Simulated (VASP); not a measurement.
# AlGaN2 in VASP: further runs

Runs on AlGaN2. Level: r2SCAN. Tasks: relaxation of shape and atoms at fixed volume, single point.

Program: VASP 6.6.1. These are calculated values, not measurements. Logs are shortened: lines on timing, memory, paths and dates and some standing lists are left out, and cuts for length are marked.

### Step 1. The cell of the first run

It takes space group P-4m2 (No. 115, tetragonal). Conventional cell: a = 3.240 Å, b = 3.240 Å, c = 4.565 Å, α = 90.00°, β = 90.00°, γ = 90.00°. Al (site symmetry -4m2) has 4 N at 1.95 Å within 2.6 Å. Ga (site symmetry -4m2) has 4 N at 2.01 Å within 2.7 Å. Within 2.6 Å of N (site symmetry 2mm) lie 2 Al at 1.95 Å and 2 Ga at 2.01 Å.

### Step 2. Relaxation of shape and atoms at fixed volume, r2SCAN (11.98 Å³/atom)

The input, POSCAR:

```
AlGaN2
1.0
    3.2398384152      0.0000000000      0.0000000000
    0.0000000000      3.2398384152      0.0000000000
    0.0000000000      0.0000000000      4.5651109173
Al Ga N
1 1 2
Direct
    0.5000000000      0.5000000000      0.5000000000
    0.0000000000      0.0000000000      0.0000000000
    0.5000000000      0.0000000000      0.7390831713
    0.0000000000      0.5000000000      0.2609168287
```

The input, INCAR.step1:

```
SYSTEM = AlGaN2
ALGO     = Normal         ! electronic algorithm
EDIFF    = 1E-4           ! SCF threshold, eV
ENCUT    = 600            ! plane-wave cutoff, eV
GGA      = PE             ! functional
ISMEAR   = 0              ! smearing method
LASPH    = .TRUE.         ! aspherical terms in the spheres
LCHARG   = .FALSE.        ! write CHGCAR
LREAL    = .FALSE.        ! projectors in reciprocal space
LWAVE    = .TRUE.         ! write WAVECAR
NELM     = 80             ! most SCF steps
PREC     = Accurate       ! precision mode
SIGMA    = 0.02           ! smearing width, eV
```

The input, INCAR.step2:

```
SYSTEM = AlGaN2
ALGO     = Normal         ! electronic algorithm
EDIFF    = 1E-6           ! SCF threshold, eV
EDIFFG   = -0.01          ! ionic threshold
ENCUT    = 600            ! plane-wave cutoff, eV
IBRION   = 2              ! ionic algorithm
ISIF     = 4              ! what is computed and relaxed
ISMEAR   = 0              ! smearing method
ISTART   = 1            
LASPH    = .TRUE.         ! aspherical terms in the spheres
LCHARG   = .FALSE.        ! write CHGCAR
LMIXTAU  = .TRUE.       
LREAL    = .FALSE.        ! projectors in reciprocal space
LWAVE    = .FALSE.        ! write WAVECAR
METAGGA  = R2SCAN         ! meta-GGA
NELM     = 80             ! most SCF steps
NSW      = 50             ! ionic steps
PREC     = Accurate       ! precision mode
SIGMA    = 0.02           ! smearing width, eV
```

The input, KPOINTS:

```
k-points
0
G
  8 8 6
  0 0 0
```

Potentials or basis: VASP PAW PBE potentials, release 64 (Al, Ga_d, N).

Launch:

```console
> cat potpaw_PBE.64/Al/POTCAR potpaw_PBE.64/Ga_d/POTCAR potpaw_PBE.64/N/POTCAR > POTCAR
> cp INCAR.step1 INCAR
> mpirun -np 1 vasp_std > vasp.out
> cp INCAR.step2 INCAR
> mpirun -np 1 vasp_std > vasp.out
```

OUTCAR:

```text
SYSTEM = AlGaN2
   EDIFF = 1E-6
   EDIFFG = -0.01
   ENCUT = 600
   IBRION = 2
   ISIF = 4
   ISMEAR = 0
   ISTART = 1
   LASPH = .TRUE.
   LREAL = .FALSE.
   METAGGA = R2SCAN
   NELM = 80
   NSW = 50
   PREC = Accurate

 ion  position               nearest neighbor table
   1  0.500  0.500  0.500-   3 1.95   4 1.95   3 1.95   4 1.95
   2  0.000  0.000  0.000-   3 2.01   4 2.01   4 2.01   3 2.01
   3  0.500  0.000  0.739-   1 1.95   1 1.95   2 2.01   2 2.01
   4  0.000  0.500  0.261-   1 1.95   1 1.95   2 2.01   2 2.01

  LATTYP: Found a simple tetragonal cell.
 ALAT       =     3.2398384152
 C/A-ratio  =     1.4090551232

  Lattice vectors:

 A1 = (   3.2398384152,   0.0000000000,   0.0000000000)
 A2 = (   0.0000000000,   3.2398384152,   0.0000000000)
 A3 = (   0.0000000000,   0.0000000000,   4.5651109173)

Analysis of symmetry for initial positions (statically):
=====================================================================
 Subroutine PRICEL returns:
 Original cell was already a primitive cell.

 Routine SETGRP: Setting up the symmetry group for a
 simple tetragonal supercell.

 Subroutine GETGRP returns: Found  8 space group operations
 (whereof  8 operations were pure point group operations)
 out of a pool of 16 trial point group operations.

The static configuration has the point symmetry D_2d.

Analysis of symmetry for dynamics (positions and initial velocities):
=====================================================================
 Subroutine PRICEL returns:
 Original cell was already a primitive cell.

 Routine SETGRP: Setting up the symmetry group for a
 simple tetragonal supercell.

 Subroutine GETGRP returns: Found  8 space group operations
 (whereof  8 operations were pure point group operations)
 out of a pool of 16 trial point group operations.

The dynamic configuration has the point symmetry D_2d.

 Subroutine INISYM returns: Found  8 space group operations
 (whereof  8 operations are pure point group operations),
 and found     1 'primitive' translations

----------------------------------------------------------------------------------------

                                     Primitive cell

  volume of cell :      47.9179

  direct lattice vectors                    reciprocal lattice vectors
     3.239838415  0.000000000  0.000000000     0.308657369  0.000000000  0.000000000
     0.000000000  3.239838415  0.000000000     0.000000000  0.308657369  0.000000000
     0.000000000  0.000000000  4.565110917     0.000000000  0.000000000  0.219052728

  length of vectors
     3.239838415  3.239838415  4.565110917     0.308657369  0.308657369  0.219052728

  position of ions in fractional coordinates (direct lattice)
     0.500000000  0.500000000  0.500000000
     0.000000000  0.000000000  0.000000000
     0.500000000  0.000000000  0.739083171
     0.000000000  0.500000000  0.260916829

  ion indices of the primitive-cell ions
   primitive index   ion index
                 1           1
                 2           2
                 3           3
                 4           4

----------------------------------------------------------------------------------------

 KPOINTS: k-points

Automatic generation of k-mesh.
 Grid dimensions read from file:
 generate k-points for:    8    8    6

 Generating k-lattice:

  Cartesian coordinates                     Fractional coordinates (reciprocal lattice)
     0.038582171  0.000000000  0.000000000     0.125000000  0.000000000  0.000000000
     0.000000000  0.038582171  0.000000000     0.000000000  0.125000000  0.000000000
     0.000000000  0.000000000  0.036508788     0.000000000  0.000000000  0.166666667

  Length of vectors
[... 63 lines left out ...]
   POTIM  = 0.5000    time-step for ionic-motion
   TEBEG  =    0.0;   TEEND  =   0.0 temperature during run
   PSTRESS=    0.0 pullay stress
   NELECT =      26.0000    total number of electrons
   NUPDOWN=      -1.0000    fix difference up-down
   EMIN   =  10.00;   EMAX   =-10.00  energy-range for DOS
   EFERMI =   0.00;   METHOD = LEGACY
   ISMEAR =     0;   SIGMA  =   0.02  broadening in eV -4-tet -1-fermi 0-gaus
   EFERMI_NEDOS =   21; number of points for ismear=-14 and -15
   IALGO  =     38    algorithm
   IMIX   =      4    mixing-type and parameters
     AMIX     =   0.40;   BMIX     =  1.00
     AMIX_MAG =   1.60;   BMIX_MAG =  1.00
  volume/ion in A,a.u.               =      11.98        80.84
  Fermi-wavevector in a.u.,A,eV,Ry     =   1.335262  2.523280 24.258175  1.782926
  Thomas-Fermi vector in A             =   2.463980
   LORBIT       =      0    0 simple, 1 ext, 2 COOP (PROOUT), +10 PAW based schemes
   METAGGA = R2SCAN    functional components
   LHFCALC =     F    Hartree Fock is set to
   AEXX    =    0.0000 exact exchange contribution
   IVDW    =     0    specifies the selected vdW correction
   LEPSILON=     F    determine dielectric tensor
   LRPA    =     F    only Hartree local field effects (RPA)
 conjugate gradient relaxation of ions
 non-spin polarized calculation
 Gauss-broadening in eV      SIGMA  =   0.02
  energy-cutoff  :      600.00
  volume of cell :       47.92
 maximum number of plane-waves:      1634
 NGX is ok and might be reduce to    28
   NGX = 13   NGY = 13   NGZ = 19

--------------------------------------- Ionic step        1  -------------------------------------------

 number of electron      26.0000007 magnetization

 Free energy of the ion-electron system (eV)
  ---------------------------------------------------
  ext. energy  EPLUGINS =         0.00000000
  ---------------------------------------------------
  free energy    TOTEN  =       -40.84986434 eV

  energy without entropy =      -40.84986434  energy(sigma->0) =      -40.84986434

------------------------ aborting loop because EDIFF is reached ----------------------------------------

  FORCE on cell =-STRESS in cart. coord.  units (eV):
  Direction    XX          YY          ZZ          XY          YZ          ZX
  --------------------------------------------------------------------------------------
  -------------------------------------------------------------------------------------
  Total       -4.7366723     -4.7366723     -4.6563713      0.0000000      0.0000000      0.0000000
  in kB     -158.3747302   -158.3747302   -155.6897957      0.0000000      0.0000000      0.0000000
  external PRESSURE =    -157.4797520 kB  Pullay stress =       0.0000000 kB

 VOLUME and BASIS-vectors are now :
 -----------------------------------------------------------------------------
  energy-cutoff  :      600.00
  volume of cell :       47.92
      direct lattice vectors                 reciprocal lattice vectors
     3.239838415  0.000000000  0.000000000     0.308657369  0.000000000  0.000000000
     0.000000000  3.239838415  0.000000000     0.000000000  0.308657369  0.000000000
     0.000000000  0.000000000  4.565110917     0.000000000  0.000000000  0.219052728

 POSITION                                       TOTAL-FORCE (eV/Angst)
 -----------------------------------------------------------------------------------
      1.61992      1.61992      2.28256         0.000000     -0.000000      0.000000
      0.00000      0.00000      0.00000        -0.000000      0.000000      0.000000
      1.61992      0.00000      3.37400         0.000000      0.000000     -0.077133
      0.00000      1.61992      1.19111         0.000000     -0.000000      0.077133
 -----------------------------------------------------------------------------------
    total drift:                               -0.000000     -0.000000      0.000000

  FREE ENERGIE OF THE ION-ELECTRON SYSTEM (eV)
  ---------------------------------------------------
  free  energy   TOTEN  =       -40.8498643393 eV

  energy  without entropy=      -40.8498643393  energy(sigma->0) =      -40.84986434

--------------------------------------- Ionic step        2  -------------------------------------------

 number of electron      26.0000008 magnetization

 Free energy of the ion-electron system (eV)
  ---------------------------------------------------
  ext. energy  EPLUGINS =         0.00000000
  ---------------------------------------------------
  free energy    TOTEN  =       -40.85017470 eV

  energy without entropy =      -40.85017470  energy(sigma->0) =      -40.85017470

 E-fermi :   4.5956     XC(G=0): -11.5860

 val. band max:        4.4752650294   @ k =   0.0000   0.0000   0.0000
 cond. band min:       7.1286822529   @ k =   0.0000   0.0000   0.0000
 fundamental gap:      2.6534172234
 Fermi energy:         4.5956237560

 k-point     1 :       0.0000    0.0000    0.0000
  band No.  band energies     occupation
      1     -11.1617      2.00000
      2      -9.9540      2.00000
      3      -8.9165      2.00000
      4      -8.9165      2.00000
      5      -8.8550      2.00000
      6      -8.7516      2.00000
[... 457 lines left out ...]
      4      -8.8219      2.00000
      5      -8.8138      2.00000
      6      -8.2462      2.00000
[... 9 lines left out ...]
     16      12.6503      0.00000
     17      13.3238      0.00000

 [... further k-points ...]

------------------------ aborting loop because EDIFF is reached ----------------------------------------

  FORCE on cell =-STRESS in cart. coord.  units (eV):
  Direction    XX          YY          ZZ          XY          YZ          ZX
  --------------------------------------------------------------------------------------
  -------------------------------------------------------------------------------------
  Total       -4.7212035     -4.7212035     -4.6957969      0.0000000      0.0000000      0.0000000
  in kB     -157.8575179   -157.8575179   -157.0080245      0.0000000      0.0000000      0.0000000
  external PRESSURE =    -157.5743534 kB  Pullay stress =       0.0000000 kB

 VOLUME and BASIS-vectors are now :
 -----------------------------------------------------------------------------
  energy-cutoff  :      600.00
  volume of cell :       47.92
      direct lattice vectors                 reciprocal lattice vectors
     3.238792842  0.000000000  0.000000000     0.308757012  0.000000000  0.000000000
     0.000000000  3.238792842  0.000000000     0.000000000  0.308757012  0.000000000
    -0.000000000  0.000000000  4.568058884     0.000000000  0.000000000  0.218911364

 POSITION                                       TOTAL-FORCE (eV/Angst)
 -----------------------------------------------------------------------------------
      1.61940      1.61940      2.28403         0.000000      0.000000      0.000000
      3.23879      0.00000      0.00000        -0.000000     -0.000000      0.000000
      1.61940      0.00000      3.37245        -0.000000     -0.000000      0.000442
     -0.00000      1.61940      1.19561         0.000000     -0.000000     -0.000442
 -----------------------------------------------------------------------------------
    total drift:                                0.000000     -0.000000     -0.000000

  FREE ENERGIE OF THE ION-ELECTRON SYSTEM (eV)
  ---------------------------------------------------
  free  energy   TOTEN  =       -40.8501747005 eV

  energy  without entropy=      -40.8501747005  energy(sigma->0) =      -40.85017470

 reached required accuracy - stopping structural energy minimisation
```

It took 7.8 min on 1 thread of Intel Xeon 8259CL, shared host; peak memory 0.23 GiB.

Results:

- Free energy: -40.8502 eV
- Energy gained by relaxing: 0.1 meV/atom
- Ionic steps: 2
- Pressure after relaxing: -15.8 GPa
- Band gap on the k mesh: 2.65 eV

The path:
```csv
step,energy change (eV),largest force (eV/Å),pressure (GPa),volume (Å³)
1,0.0000,0.0771,-15.75,47.92
2,-0.0003,0.0004,-15.76,47.92
```

Final structure:
```cif
data_structure
_symmetry_space_group_name_H-M 'P 1'
_symmetry_Int_Tables_number 1
_cell_length_a 3.2388
_cell_length_b 3.2388
_cell_length_c 4.5681
_cell_angle_alpha 90.000
_cell_angle_beta 90.000
_cell_angle_gamma 90.000
_cell_volume 47.92
loop_
_atom_site_label
_atom_site_type_symbol
_atom_site_fract_x
_atom_site_fract_y
_atom_site_fract_z
_atom_site_occupancy
Al1 Al 0.50000 0.50000 0.50000 1
Ga1 Ga 0.00000 0.00000 0.00000 1
N1 N 0.50000 0.00000 0.73827 1
N2 N 0.00000 0.50000 0.26173 1
```

Levels at points of the mesh, in eV from the valence-band top:
```csv
k point,band 11,band 12,band 13,band 14,band 15,band 16
"(0.00, 0.00, 0.00)",-0.18,0.00,0.00,2.65,3.99,7.79
"(0.50, 0.00, 0.00)",-2.70,-0.97,-0.59,6.88,7.43,8.35
"(0.50, 0.50, 0.00)",-2.10,-2.10,-2.08,3.77,3.77,6.37
"(0.00, 0.00, 0.50)",-1.46,-0.92,-0.92,5.38,5.46,7.91
"(0.50, 0.00, 0.50)",-0.82,-0.58,-0.49,5.03,6.56,9.45
"(0.50, 0.50, 0.50)",-3.05,-2.91,-2.91,6.54,6.54,8.52
```

Caveat: the PAW data sets were made with another functional, which shifts forces and pressure a little.

(Continued in part 2 of 2.)
